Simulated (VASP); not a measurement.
A run of VASP 6.6.1:

File INCAR:

```
PREC = Accurate
ENCUT = 520
EDIFF = 1E-7
ISMEAR = -1
SIGMA = 0.05
LREAL = False
LASPH = True
NELM = 80
ALGO = Normal
ISIF = 2
LWAVE = False
LCHARG = False
GGA = PE
NBANDS = 46
```

File KPOINTS:

```
Automatic mesh
0
Gamma
  6 6 6
```

Contents of POSCAR:

```
In2Ag
1.0
   -3.4345000000      3.4345000000      2.8020000000
    3.4345000000     -3.4345000000      2.8020000000
    3.4345000000      3.4345000000     -2.8020000000
In Ag
4 2
Direct
    0.3446180000      0.1579410000      0.4969760000
    0.8392110000      0.3424480000      0.1812800000
    0.6534900000      0.8381080000      0.4918010000
    0.1485500000      0.6576620000      0.8123960000
    0.2498680000      0.2532620000     -0.0026710000
    0.7532210000      0.7477420000      0.0033590000
```

Potentials or basis: VASP PAW PBE potentials, release 64 (In_d, Ag).

The run is started by

```sh
$ cat potpaw_PBE.64/In_d/POTCAR potpaw_PBE.64/Ag/POTCAR > POTCAR
$ mpirun -np 1 vasp_std > vasp.out
```

Hardware: 1 thread of Intel(R) Xeon(R) Platinum 8488C (Sapphire Rapids) (shared host).

Question: Estimate the wall time of this run.

Answer: Wall time 8.4 min on 1 thread of Intel(R) Xeon(R) Platinum 8488C (Sapphire Rapids), with other jobs on the host, peak memory 0.62 GiB. Counts: scf iterations 15, k points 112.
